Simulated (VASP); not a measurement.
# AlN (P6_3mc) in VASP: a series of runs, part 2 of 2

VASP 6.6.1. Earlier steps stand in the parts before.

## (4) Single point, r2SCAN

POSCAR reads:

```
AlN
1.0
    3.1100000000      0.0000000000      0.0000000000
   -1.5550000000      2.6933390058      0.0000000000
    0.0000000000      0.0000000000      4.9800000000
Al N
2 2
Direct
    0.6666666667      0.3333333333      0.0000121705
    0.3333333333      0.6666666667      0.5000121705
    0.6666666667      0.3333333333      0.3819878295
    0.3333333333      0.6666666667      0.8819878295
```

INCAR.step1 reads:

```
ALGO     = Normal         # electronic algorithm
EDIFF    = 1E-4           # SCF threshold, eV
ENCUT    = 520            # plane-wave cutoff, eV
GGA      = PE             # functional
ISMEAR   = 0              # smearing method
LASPH    = True           # aspherical terms in the spheres
LCHARG   = False          # write CHGCAR
LREAL    = False          # projectors in reciprocal space
LUSENCCL = False        
LWAVE    = True           # write WAVECAR
NBANDS   = 16             # bands
NELM     = 100            # most SCF steps
PREC     = Accurate       # precision mode
SIGMA    = 0.01           # smearing width, eV
```

INCAR.step2 reads:

```
ALGO     = Normal         # electronic algorithm
EDIFF    = 1E-6           # SCF threshold, eV
ENCUT    = 520            # plane-wave cutoff, eV
ISIF     = 2              # what is computed and relaxed
ISMEAR   = 0              # smearing method
ISTART   = 1            
LASPH    = True           # aspherical terms in the spheres
LCHARG   = False          # write CHGCAR
LMIXTAU  = True         
LREAL    = False          # projectors in reciprocal space
LUSENCCL = False        
LWAVE    = False          # write WAVECAR
METAGGA  = R2SCAN         # meta-GGA
NBANDS   = 16             # bands
NELM     = 100            # most SCF steps
PREC     = Accurate       # precision mode
SIGMA    = 0.01           # smearing width, eV
```

KPOINTS reads:

```
k-points
0
Gamma
  6 6 4
```

Potentials or basis: VASP PAW PBE potentials, release 64 (Al, N).

Started as:

```
cat potpaw_PBE.64/Al/POTCAR potpaw_PBE.64/N/POTCAR > POTCAR
cp INCAR.step1 INCAR
mpirun -np 1 vasp_std > vasp.out
cp INCAR.step2 INCAR
mpirun -np 1 vasp_std > vasp.out
```

OUTCAR:

```text
EDIFF = 1E-6
   ENCUT = 520
   ISIF = 2
   ISMEAR = 0
   ISTART = 1
   LASPH = True
   LREAL = False
   METAGGA = R2SCAN
   NELM = 100
   PREC = Accurate

 ion  position               nearest neighbor table
   1  0.667  0.333  0.000-   4 1.89   4 1.89   4 1.89   3 1.90   2 3.07   2 3.07   2 3.07   2 3.07
                             2 3.07   2 3.07
   2  0.333  0.667  0.500-   3 1.89   3 1.89   3 1.89   4 1.90   1 3.07   1 3.07   1 3.07   1 3.07
                             1 3.07   1 3.07
   3  0.667  0.333  0.382-   2 1.89   2 1.89   2 1.89   1 1.90
   4  0.333  0.667  0.882-   1 1.89   1 1.89   1 1.89   2 1.90

  LATTYP: Found a hexagonal cell.
 ALAT       =     3.1100000000
 C/A-ratio  =     1.6012861736

  Lattice vectors:

 A1 = (   3.1100000000,   0.0000000000,   0.0000000000)
 A2 = (  -1.5550000000,   2.6933390058,   0.0000000000)
 A3 = (   0.0000000000,   0.0000000000,   4.9800000000)

Analysis of symmetry for initial positions (statically):
=====================================================================
 Subroutine PRICEL returns:
[... 177 lines left out ...]
 val. band max:        5.9042860956   @ k =   0.0000   0.0000   0.0000
 cond. band min:      10.7941386781   @ k =   0.0000   0.0000   0.0000
 fundamental gap:      4.8898525825
 Fermi energy:         6.0025294927

 k-point     1 :       0.0000    0.0000    0.0000
  band No.  band energies     occupation
      1     -10.0704      2.00000
      2      -7.9528      2.00000
      3      -0.1590      2.00000
      4       5.0064      2.00000
      5       5.0064      2.00000
      6       5.6690      2.00000
[... 376 lines left out ...]
      3       1.0299      2.00000
      4       1.0299      2.00000
      5       1.9829      2.00000
      6       1.9829      2.00000
[... 8 lines left out ...]
     15      20.6390      0.00000
     16      20.6390      0.00000

------------------------ aborting loop because EDIFF is reached ----------------------------------------

  FORCE on cell =-STRESS in cart. coord.  units (eV):
  Direction    XX          YY          ZZ          XY          YZ          ZX
  --------------------------------------------------------------------------------------
  -------------------------------------------------------------------------------------
  Total       -0.2466639     -0.2466639     -0.2191511      0.0000000     -0.0000000      0.0000000
  in kB       -9.4740433     -9.4740433     -8.4173151      0.0000000     -0.0000000      0.0000000
  external PRESSURE =      -9.1218005 kB  Pullay stress =       0.0000000 kB

 VOLUME and BASIS-vectors are now :
 -----------------------------------------------------------------------------
  energy-cutoff  :      520.00
  volume of cell :       41.71
      direct lattice vectors                 reciprocal lattice vectors
     3.110000000  0.000000000  0.000000000     0.321543408  0.185643173 -0.000000000
    -1.555000000  2.693339006  0.000000000     0.000000000  0.371286347  0.000000000
     0.000000000  0.000000000  4.980000000     0.000000000 -0.000000000  0.200803213

 POSITION                                       TOTAL-FORCE (eV/Angst)
 -----------------------------------------------------------------------------------
      1.55500      0.89778      0.00006        -0.000000     -0.000000      0.013744
     -0.00000      1.79556      2.49006         0.000000      0.000000      0.013744
      1.55500      0.89778      1.90230         0.000000      0.000000     -0.013744
     -0.00000      1.79556      4.39230         0.000000      0.000000     -0.013744
 -----------------------------------------------------------------------------------
    total drift:                               -0.000000     -0.000000     -0.017973

  FREE ENERGIE OF THE ION-ELECTRON SYSTEM (eV)
  ---------------------------------------------------
  free  energy   TOTEN  =       -38.4549598781 eV

  energy  without entropy=      -38.4549598781  energy(sigma->0) =      -38.45495988
```

OSZICAR.step1:

```text
N       E                     dE             d eps       ncg     rms          rms(c)
DAV:   1     0.441873939691E+02    0.44187E+02   -0.74716E+03   672   0.899E+02
DAV:   2    -0.309113092904E+02   -0.75099E+02   -0.68571E+02   952   0.192E+02
DAV:   3    -0.345011909157E+02   -0.35899E+01   -0.35773E+01   824   0.433E+01
DAV:   4    -0.345231982875E+02   -0.22007E-01   -0.22006E-01   840   0.387E+00
DAV:   5    -0.345234824150E+02   -0.28413E-03   -0.28413E-03   832   0.439E-01    0.122E+01
DAV:   6    -0.297569384470E+02    0.47665E+01   -0.10666E+01   792   0.237E+01    0.417E+00
DAV:   7    -0.297808954091E+02   -0.23957E-01   -0.68525E-01   720   0.582E+00    0.295E+00
DAV:   8    -0.297736266609E+02    0.72687E-02   -0.60273E-02   760   0.226E+00    0.589E-01
DAV:   9    -0.297686155816E+02    0.50111E-02   -0.12222E-02   872   0.815E-01    0.246E-01
DAV:  10    -0.297692422337E+02   -0.62665E-03   -0.22862E-03   704   0.301E-01    0.133E-01
DAV:  11    -0.297691572852E+02    0.84948E-04   -0.18409E-04   592   0.104E-01
   1 F= -.29769157E+02 E0= -.29769157E+02  d E =-.252268E-85
```

It took 36 s on 1 × NVIDIA H100 80GB with 1 thread of Intel Xeon Platinum 8481C at 2.70GHz (Sapphire Rapids), shared host; peak memory 1.1 GiB.

Results:

* Free energy: -38.4550 eV
* Pressure: -0.9 GPa
* Largest force: 0.014 eV/Å
* Band gap on the k mesh: 4.89 eV, direct

Forces on the atoms (eV/Å):
```
Al   0.000  0.000  0.014
Al   0.000  0.000  0.014
N    0.000  0.000 -0.014
N    0.000  0.000 -0.014
```

Caveat: the PAW data sets were made with another functional, which shifts forces and pressure a little.

## (5) Summary

```tsv
level	potentials or basis	gap on the mesh (eV)	pressure (GPa)	largest force (eV/Å)
LDA	VASP PAW LDA potentials, release 64 (Al, N)	4.24	-3.7	0.01
PBEsol	VASP PAW PBE potentials, release 64 (Al, N)	4.14	0.6	-
r2SCAN	VASP PAW PBE potentials, release 64 (Al, N)	4.89	-0.9	0.01
```

Alike in all rows: task single point; no spin polarisation; cell as given; k mesh 6 × 6 × 4; cutoff (eV) 520; smearing gaussian 0.01 eV.

Caveats: the PAW data sets were made with another functional, which shifts forces and pressure a little (some runs).

Total energies depend on the potentials used, so only differences within one code and one set of settings carry meaning.

## (6) Comparison with measurements

Step 2. A measured gap of AlN is 6.0343 eV (an exciton energy, a little under the gap; 0 K; quoted in “Structural and optical properties of self-assembled AlN nanowires grown on SiO2/Si substrates by molecular beam epitaxy”, 2024, arxiv:2402.00216); the calculated 4.24 eV misses it by -1.80 eV. 2 values of this kind are on record (6.034 to 6.0343 eV); this one was drawn at random. The value is that of LDA, without temperature or zero-point motion. Semilocal functionals fall short of measured gaps as a rule.

Step 3. A measured gap of AlN is 6.034 eV (an exciton energy, a little under the gap; 10 K; quoted in “Self-assembly of well-separated AlN nanowires directly on sputtered metallic TiN films”, 2019, arxiv:1910.07391); the calculated 4.14 eV misses it by -1.89 eV. 2 values of this kind are on record (6.034 to 6.0343 eV); this one was drawn at random. The value is that of PBEsol, without temperature or zero-point motion. Semilocal functionals fall short of measured gaps as a rule.

Step 4. A measured gap of AlN is 6.034 eV (an exciton energy, a little under the gap; 10 K; quoted in “Self-assembly of well-separated AlN nanowires directly on sputtered metallic TiN films”, 2019, arxiv:1910.07391); the calculated 4.89 eV misses it by -1.14 eV. 2 values of this kind are on record (6.034 to 6.0343 eV); this one was drawn at random. The value is that of r2SCAN, without temperature or zero-point motion.
